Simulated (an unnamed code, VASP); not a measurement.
# Cross-check of SiO2 between VASP and the unnamed code

Aim: how closely do two programs agree when they are given the same cell, functional and k mesh? The cell is taken from a series of runs on this material, whose earlier steps may have relaxed, scaled, displaced or heated it; both programs get it as it stands.

Main program and level: unnamed code; plane waves, with VASP 6.6.1 beside it; PBEsol.

### Step 1. The structure

Symmetry: Fddd, No. 70, orthorhombic system. Conventional cell: a = 4.732 Å, b = 9.481 Å, c = 14.782 Å, α = 90.00°, β = 90.00°, γ = 90.00°. Si has 4 O at 1.61 to 1.63 Å nearest. Nearest to O lie 2 Si at 1.61 Å. O has 2 Si at 1.63 Å nearest. Farther neighbours and most contacts between anions are not listed.

Structure file:

```cif
data_structure
_symmetry_space_group_name_H-M 'Fddd:1'
_symmetry_Int_Tables_number 70
_cell_length_a 4.7318
_cell_length_b 9.4810
_cell_length_c 14.7817
_cell_angle_alpha 90.000
_cell_angle_beta 90.000
_cell_angle_gamma 90.000
_cell_volume 663.14
loop_
_atom_site_label
_atom_site_type_symbol
_atom_site_symmetry_multiplicity
_atom_site_Wyckoff_symbol
_atom_site_fract_x
_atom_site_fract_y
_atom_site_fract_z
_atom_site_occupancy
Si1 Si 16 g 0.75000 0.75000 0.56310 1
O1 O 16 d 0.87500 0.62500 0.87500 1
O2 O 16 f 0.50000 0.68567 0.00000 1
```

### Step 2. VASP: relaxation of cell and atoms, PBEsol

The relaxed volume is the usual yardstick between codes: in a stiff, nearly cubic crystal its relative difference is about their pressure difference at one cell divided by the bulk modulus.

Lines of VASP's logs that name or quote its potential files are left out.

Contents of INCAR:

```
SYSTEM = SiO2
PREC = Accurate
ENCUT = 600
EDIFF = 1E-07
NELM = 120
ISMEAR = 0
SIGMA = 0.01
LREAL = .FALSE.
ALGO = Normal
GGA = PS
NBANDS = 44
LORBIT = 11
LWAVE = .FALSE.
LCHARG = .FALSE.
ISIF = 3
IBRION = 2
NSW = 80
EDIFFG = -0.005
LASPH = .TRUE.
GGA_COMPAT = .FALSE.
NELMIN = 4
EFERMI = MIDGAP
KPAR = 2
```

Contents of POSCAR:

```
SiO2
1.0
    0.0000000000      4.7404920000      7.3908320000
    2.3659060000      0.0000000000      7.3908320000
    2.3659060000      4.7404920000      0.0000000000
Si O
4 8
Direct
    0.5631030146      0.5631028036      0.9368971964
    0.3131029091      0.3131029091      0.6868970909
    0.6868971585      0.6868971585      0.3131028415
    0.9368972640      0.9368970531      0.5631029469
    0.6250002111      0.1249997889      0.6249999998
    0.6250001057      0.6249998943      0.1249998943
    0.6250002111      0.6249997889      0.6249999998
    0.1250001057      0.6249998943      0.6249998943
    0.1856751367      0.8143248633      0.1856751367
    0.8143249688      0.1856750312      0.8143249688
    0.4356751367      0.0643248633      0.4356751367
    0.0643248633      0.4356751367      0.0643248633
```

Contents of KPOINTS:

```
Automatic mesh
0
Gamma
6 6 6
0 0 0
```

The projector-augmented-wave data sets are Si and O (PBE family, release 64).

On the command line:

```sh
$ mpirun -np 2 vasp_std
```

Numbers of over 12 decimals in the logs are rounded to 6 here.

The program printed:

```text
[banner, memory and clock lines left out]
running    2 mpi-ranks, on    1 nodes
 distrk:  each k-point on    1 cores,    2 groups
 distr:  one band on    1 cores,    1 groups

 POSCAR found type information on POSCAR SiO
 POSCAR found :  2 types and      12 ions
|                                                                             |
|               ----> ADVICE to this user running VASP <----                  |
|                                                                             |
|     You enforced a specific xc type in the INCAR file but a different       |
|     [... a line on the potential file left out ...]
|     I HOPE YOU KNOW WHAT YOU ARE DOING!                                     |
|                                                                             |

 LDA part: xc-table for (Slater+PW92), standard interpolation
 POSCAR, INCAR and KPOINTS ok, starting setup
 FFT: planning ... GRIDC
 FFT: planning ... GRID_SOFT
 FFT: planning ... GRID
 WAVECAR not read
 entering main loop
       N       E                     dE             d eps       ncg     rms          rms(c)
DAV:   1     0.421148013796E+03    0.42115E+03   -0.35720E+04  4048   0.149E+03
DAV:   2    -0.781376823769E+02   -0.49929E+03   -0.48253E+03  5128   0.323E+02
DAV:   3    -0.110001114485E+03   -0.31863E+02   -0.31707E+02  5024   0.864E+01
DAV:   4    -0.110416875797E+03   -0.41576E+00   -0.41501E+00  5008   0.108E+01
DAV:   5    -0.110423901369E+03   -0.70256E-02   -0.70209E-02  4900   0.138E+00    0.286E+01
DAV:   6    -0.987171828771E+02    0.11707E+02   -0.44194E+01  4708   0.306E+01    0.140E+01
DAV:   7    -0.986248335816E+02    0.92349E-01   -0.12652E+00  4720   0.476E+00    0.506E+00
DAV:   8    -0.985823295597E+02    0.42504E-01   -0.61790E-02  4988   0.163E+00    0.187E+00
DAV:   9    -0.985892861390E+02   -0.69566E-02   -0.28911E-02  4448   0.106E+00    0.377E-01
DAV:  10    -0.985925241899E+02   -0.32381E-02   -0.52617E-03  4852   0.328E-01    0.117E-01
DAV:  11    -0.985925815082E+02   -0.57318E-04   -0.13729E-03  4928   0.190E-01    0.273E-02
DAV:  12    -0.985925994640E+02   -0.17956E-04   -0.46696E-05  4864   0.358E-02    0.225E-02
DAV:  13    -0.985926065412E+02   -0.70772E-05   -0.23001E-05  4712   0.220E-02    0.794E-03
DAV:  14    -0.985926083965E+02   -0.18553E-05   -0.19255E-06  4752   0.708E-03    0.130E-03
DAV:  15    -0.985926083879E+02    0.85729E-08   -0.69067E-08  3536   0.239E-03
   1 F= -.98592608E+02 E0= -.98592608E+02  d E =-.985926E+02
[...]
2 F= -.98592253E+02 E0= -.98592253E+02  d E =0.355199E-03
[...]
3 F= -.98592812E+02 E0= -.98592812E+02  d E =-.203753E-03
[...]
4 F= -.98592832E+02 E0= -.98592832E+02  d E =-.193759E-04
[...]
5 F= -.98592832E+02 E0= -.98592832E+02  d E =-.200629E-04
 curvature:  -0.38 expect dE=-0.147E-04 dE for cont linesearch -0.493E-10
 trial: gam= 0.68238 g(F)=  0.115E-04 g(S)=  0.267E-04 ort =-0.869E-07 (trialstep = 0.761E+00)
 search vector abs. value=  0.655E-04
 bond charge predicted
       N       E                     dE             d eps       ncg     rms          rms(c)
DAV:   1    -0.985928707021E+02   -0.38507E-04   -0.41254E-03  4112   0.363E-01    0.330E-02
DAV:   2    -0.985928603762E+02    0.10326E-04   -0.63373E-05  5064   0.443E-02    0.185E-02
DAV:   3    -0.985928533063E+02    0.70698E-05   -0.13651E-05  4916   0.295E-02    0.583E-03
DAV:   4    -0.985928528249E+02    0.48146E-06   -0.28291E-06  5060   0.106E-02    0.294E-03
DAV:   5    -0.985928527421E+02    0.82749E-07   -0.10128E-06  4488   0.602E-03    0.911E-04
DAV:   6    -0.985928527435E+02   -0.13906E-08   -0.64280E-08  2500   0.229E-03
   6 F= -.98592853E+02 E0= -.98592853E+02  d E =-.205395E-04
 trial-energy change:   -0.000021  1 .order   -0.000020   -0.000029   -0.000011
 step:   1.1521(harm=  1.2390)  dis= 0.00051  next Energy=   -98.592856 (dE=-0.235E-04)
 reached required accuracy - stopping structural energy minimisation
```

From OUTCAR (step 2):

```text
ion  position               nearest neighbor table
   1  0.563  0.563  0.937-   6 1.61   7 1.61  10 1.63   9 1.63   4 3.01   4 3.01
   2  0.313  0.313  0.687-   8 1.61   5 1.61  11 1.63  12 1.63   3 3.01   3 3.01
   3  0.687  0.687  0.313-   6 1.61   7 1.61  11 1.63  12 1.63   2 3.01   2 3.01
   4  0.937  0.937  0.563-   8 1.61   5 1.61  10 1.63   9 1.63   1 3.01   1 3.01
   5  0.625  0.125  0.625-   4 1.61   2 1.61
   6  0.625  0.625  0.125-   1 1.61   3 1.61
   7  0.625  0.625  0.625-   1 1.61   3 1.61
   8  0.125  0.625  0.625-   2 1.61   4 1.61
   9  0.186  0.814  0.186-   4 1.63   1 1.63
  10  0.814  0.186  0.814-   4 1.63   1 1.63
  11  0.436  0.064  0.436-   3 1.63   2 1.63
  12  0.064  0.436  0.064-   3 1.63   2 1.63

  LATTYP: Found a face centered orthorhombic cell.
 ALAT       =     4.7318120000
 B/A-ratio  =     2.0036687848
 C/A-ratio  =     3.1238908055

 Subroutine GETGRP returns: Found  8 space group operations
 (whereof  4 operations were pure point group operations)

The static configuration has the point symmetry D_2 .
 The point group associated with its full space group is D_2h.

 Found     46 irreducible k-points:

   k-points           NKPTS =     46   k-points in BZ     NKDIM =     46   number of bands    NBANDS=     44

   dimension x,y,z NGX =    70 NGY =   64 NGZ =   42
   dimension x,y,z NGXF=   140 NGYF=  128 NGZF=   84

   ENCUT  =  600.0 eV  44.10 Ry    6.64 a.u.  17.54 15.50 10.58*2*pi/ulx,y,z

   NELECT =      64.0000    total number of electrons

 k-points in reciprocal lattice and weights: Automatic mesh
   0.00000000  0.00000000  0.00000000       0.005
   0.16666667  0.00000000  0.00000000       0.037
   0.33333333  0.00000000  0.00000000       0.037
   0.50000000  0.00000000 -0.00000000       0.019
   0.16666667  0.16666667  0.00000000       0.009
   0.33333333  0.16666667  0.00000000       0.037
   0.50000000  0.16666667  0.00000000       0.037
  -0.33333333  0.16666667  0.00000000       0.037
  -0.16666667  0.16666667 -0.00000000       0.019
[...]
-0.16666667  0.33333333  0.50000000       0.009
   0.00000000  0.50000000  0.50000000       0.005

 average (electrostatic) potential at core
       1 -87.0453       2 -87.0453       3 -87.0452       4 -87.0453       5 -73.1965
       6 -73.1966       7 -73.1965       8 -73.1966       9 -73.0333      10 -73.0333
      11 -73.0333      12 -73.0333

 E-fermi :   3.1067

 k-point     1 :       0.0000    0.0000    0.0000
  band No.  band energies     occupation
    ...
     28      -0.4647      2.00000
     29      -0.3083      2.00000
     30      -0.1295      2.00000
     31       0.2700      2.00000
     32       0.3006      2.00000
     33       5.9129      0.00000
     34       8.4266      0.00000
     35       8.4753      0.00000
     36       8.8470      0.00000
     37       8.9380      0.00000
    ...

 k-point     2 :       0.1667    0.0000    0.0000
  band No.  band energies     occupation
    ...
     28      -0.4824      2.00000
     29      -0.3828      2.00000
     30      -0.1166      2.00000
     31       0.1526      2.00000
     32       0.2212      2.00000
     33       6.3669      0.00000
     34       8.6681      0.00000
     35       8.7795      0.00000
     36       8.8973      0.00000
     37       9.2212      0.00000
    ...

 k-point     3 :       0.3333    0.0000    0.0000
  band No.  band energies     occupation
    ...
     28      -0.5916      2.00000
     29      -0.4096      2.00000
     30      -0.0957      2.00000
     31       0.0192      2.00000
     32       0.0498      2.00000
     33       7.4236      0.00000
     34       8.9706      0.00000
     35       9.2139      0.00000
     36       9.4192      0.00000
     37       9.6161      0.00000
    ...

  Total        0.0000319     -0.0304228      0.0051034      0.0000000      0.0000000      0.0000000
  in kB        0.0003079     -0.2936086      0.0492528      0.0000000      0.0000000      0.0000000
  external PRESSURE =      -0.0813493 kB  Pullay stress =       0.0000000 kB

  energy-cutoff  :      600.00
  volume of cell :      166.01
      direct lattice vectors                 reciprocal lattice vectors
     0.000000000  4.739609015  7.396443789    -0.211166137  0.105493934  0.067600054
     2.367803891  0.000000000  7.396443789     0.211166137 -0.105493934  0.067600054
     2.367803891  4.739609015  0.000000000     0.211166137  0.105493934 -0.067600054

 POSITION                                       TOTAL-FORCE (eV/Angst)
 -----------------------------------------------------------------------------------
      3.55171      7.10941      8.33014        -0.000000      0.000000      0.002025
      2.36780      4.73961      4.63192         0.000000      0.000000      0.002025
      2.36780      4.73961     10.16097         0.000000      0.000000     -0.002025
      3.55171      7.10941     13.85919        -0.000000      0.000000     -0.002025
      1.77585      5.92451      5.54733        -0.000000      0.000000      0.000000
      1.77585      3.55471      9.24555        -0.000000     -0.000000      0.000000
      2.95975      5.92451      9.24555         0.000000      0.000000      0.000000
      2.95975      3.55471      5.54733         0.000000      0.000000      0.000000
      2.36780      1.76026      7.39644         0.000000      0.001881     -0.000000
      2.36780      7.71896      7.39644         0.000000     -0.001881     -0.000000
      1.18390      4.13006      3.69822         0.000000      0.001881      0.000000
      1.18390      0.60955      3.69822         0.000000     -0.001881      0.000000
 -----------------------------------------------------------------------------------
    total drift:                                0.003622      0.001571      0.003011

  FREE ENERGIE OF THE ION-ELECTRON SYSTEM (eV)
  ---------------------------------------------------
  free  energy   TOTEN  =       -98.5928527435 eV

  energy  without entropy=      -98.5928527435  energy(sigma->0) =      -98.59285274

 reached required accuracy - stopping structural energy minimisation

 total charge
# of ion       s       p       d       tot
------------------------------------------
    1        0.642   0.998   0.000   1.641
    2        0.642   0.998   0.000   1.641
    3        0.642   0.998   0.000   1.641
    4        0.642   0.998   0.000   1.641
    5        1.534   3.708   0.000   5.242
    6        1.534   3.708   0.000   5.242
    7        1.534   3.708   0.000   5.242
    8        1.534   3.708   0.000   5.242
    9        1.544   3.667   0.000   5.211
   10        1.544   3.667   0.000   5.211
   11        1.544   3.667   0.000   5.211
   12        1.544   3.667   0.000   5.211
--------------------------------------------------
tot         14.882  33.496   0.000  48.378

[... 3 further parts left out ...]
```

CONTCAR:

```
SiO2
   1.00000000000000
     0.0000000000000000    4.7396090148250858    7.3964437892978481
     2.3678038908583030    0.0000000000000000    7.3964437892978481
     2.3678038908583030    4.7396090148250858    0.0000000000000000
  Si              O
     4     8
Direct
     0.5631183124569410    0.5631181014569413    0.9368818985430587
     0.3131182069569411    0.3131182069569411    0.6868817930430589
     0.6868818606430644    0.6868818606430644    0.3131181393569356
     0.9368819661430643    0.9368817552430593    0.5631182447569407
     0.6250002111000015    0.1249997888999985    0.6249999997999964
     0.6250001057000034    0.6249998942999966    0.1249998942999966
     0.6250002111000015    0.6249997888999985    0.6249999997999964
     0.1250001057000034    0.6249998942999966    0.6249998942999966
     0.1856966031954875    0.8143033968045125    0.1856966031954875
     0.8143035023045123    0.1856964976954877    0.8143035023045123
     0.4356966031954875    0.0643033968045125    0.4356966031954875
     0.0643033968045125    0.4356966031954875    0.0643033968045125
```

(Part 1 of 2 ends here.)

[Lines on the potential files, build, host, timing and source positions are cut from VASP's logs without a mark.]

[Logs are printed without paths, hosts, clocks, repeated set-up lines and the standing remarks that a program may print on its own settings, such as how far it seeks lower states.]

[Hosts, paths, dates, database ids (printed as entryN), source tags and the programs' standing remarks are cut or masked in the printed files.]

[VASP runs that did not converge can be left out without a line of their own.]
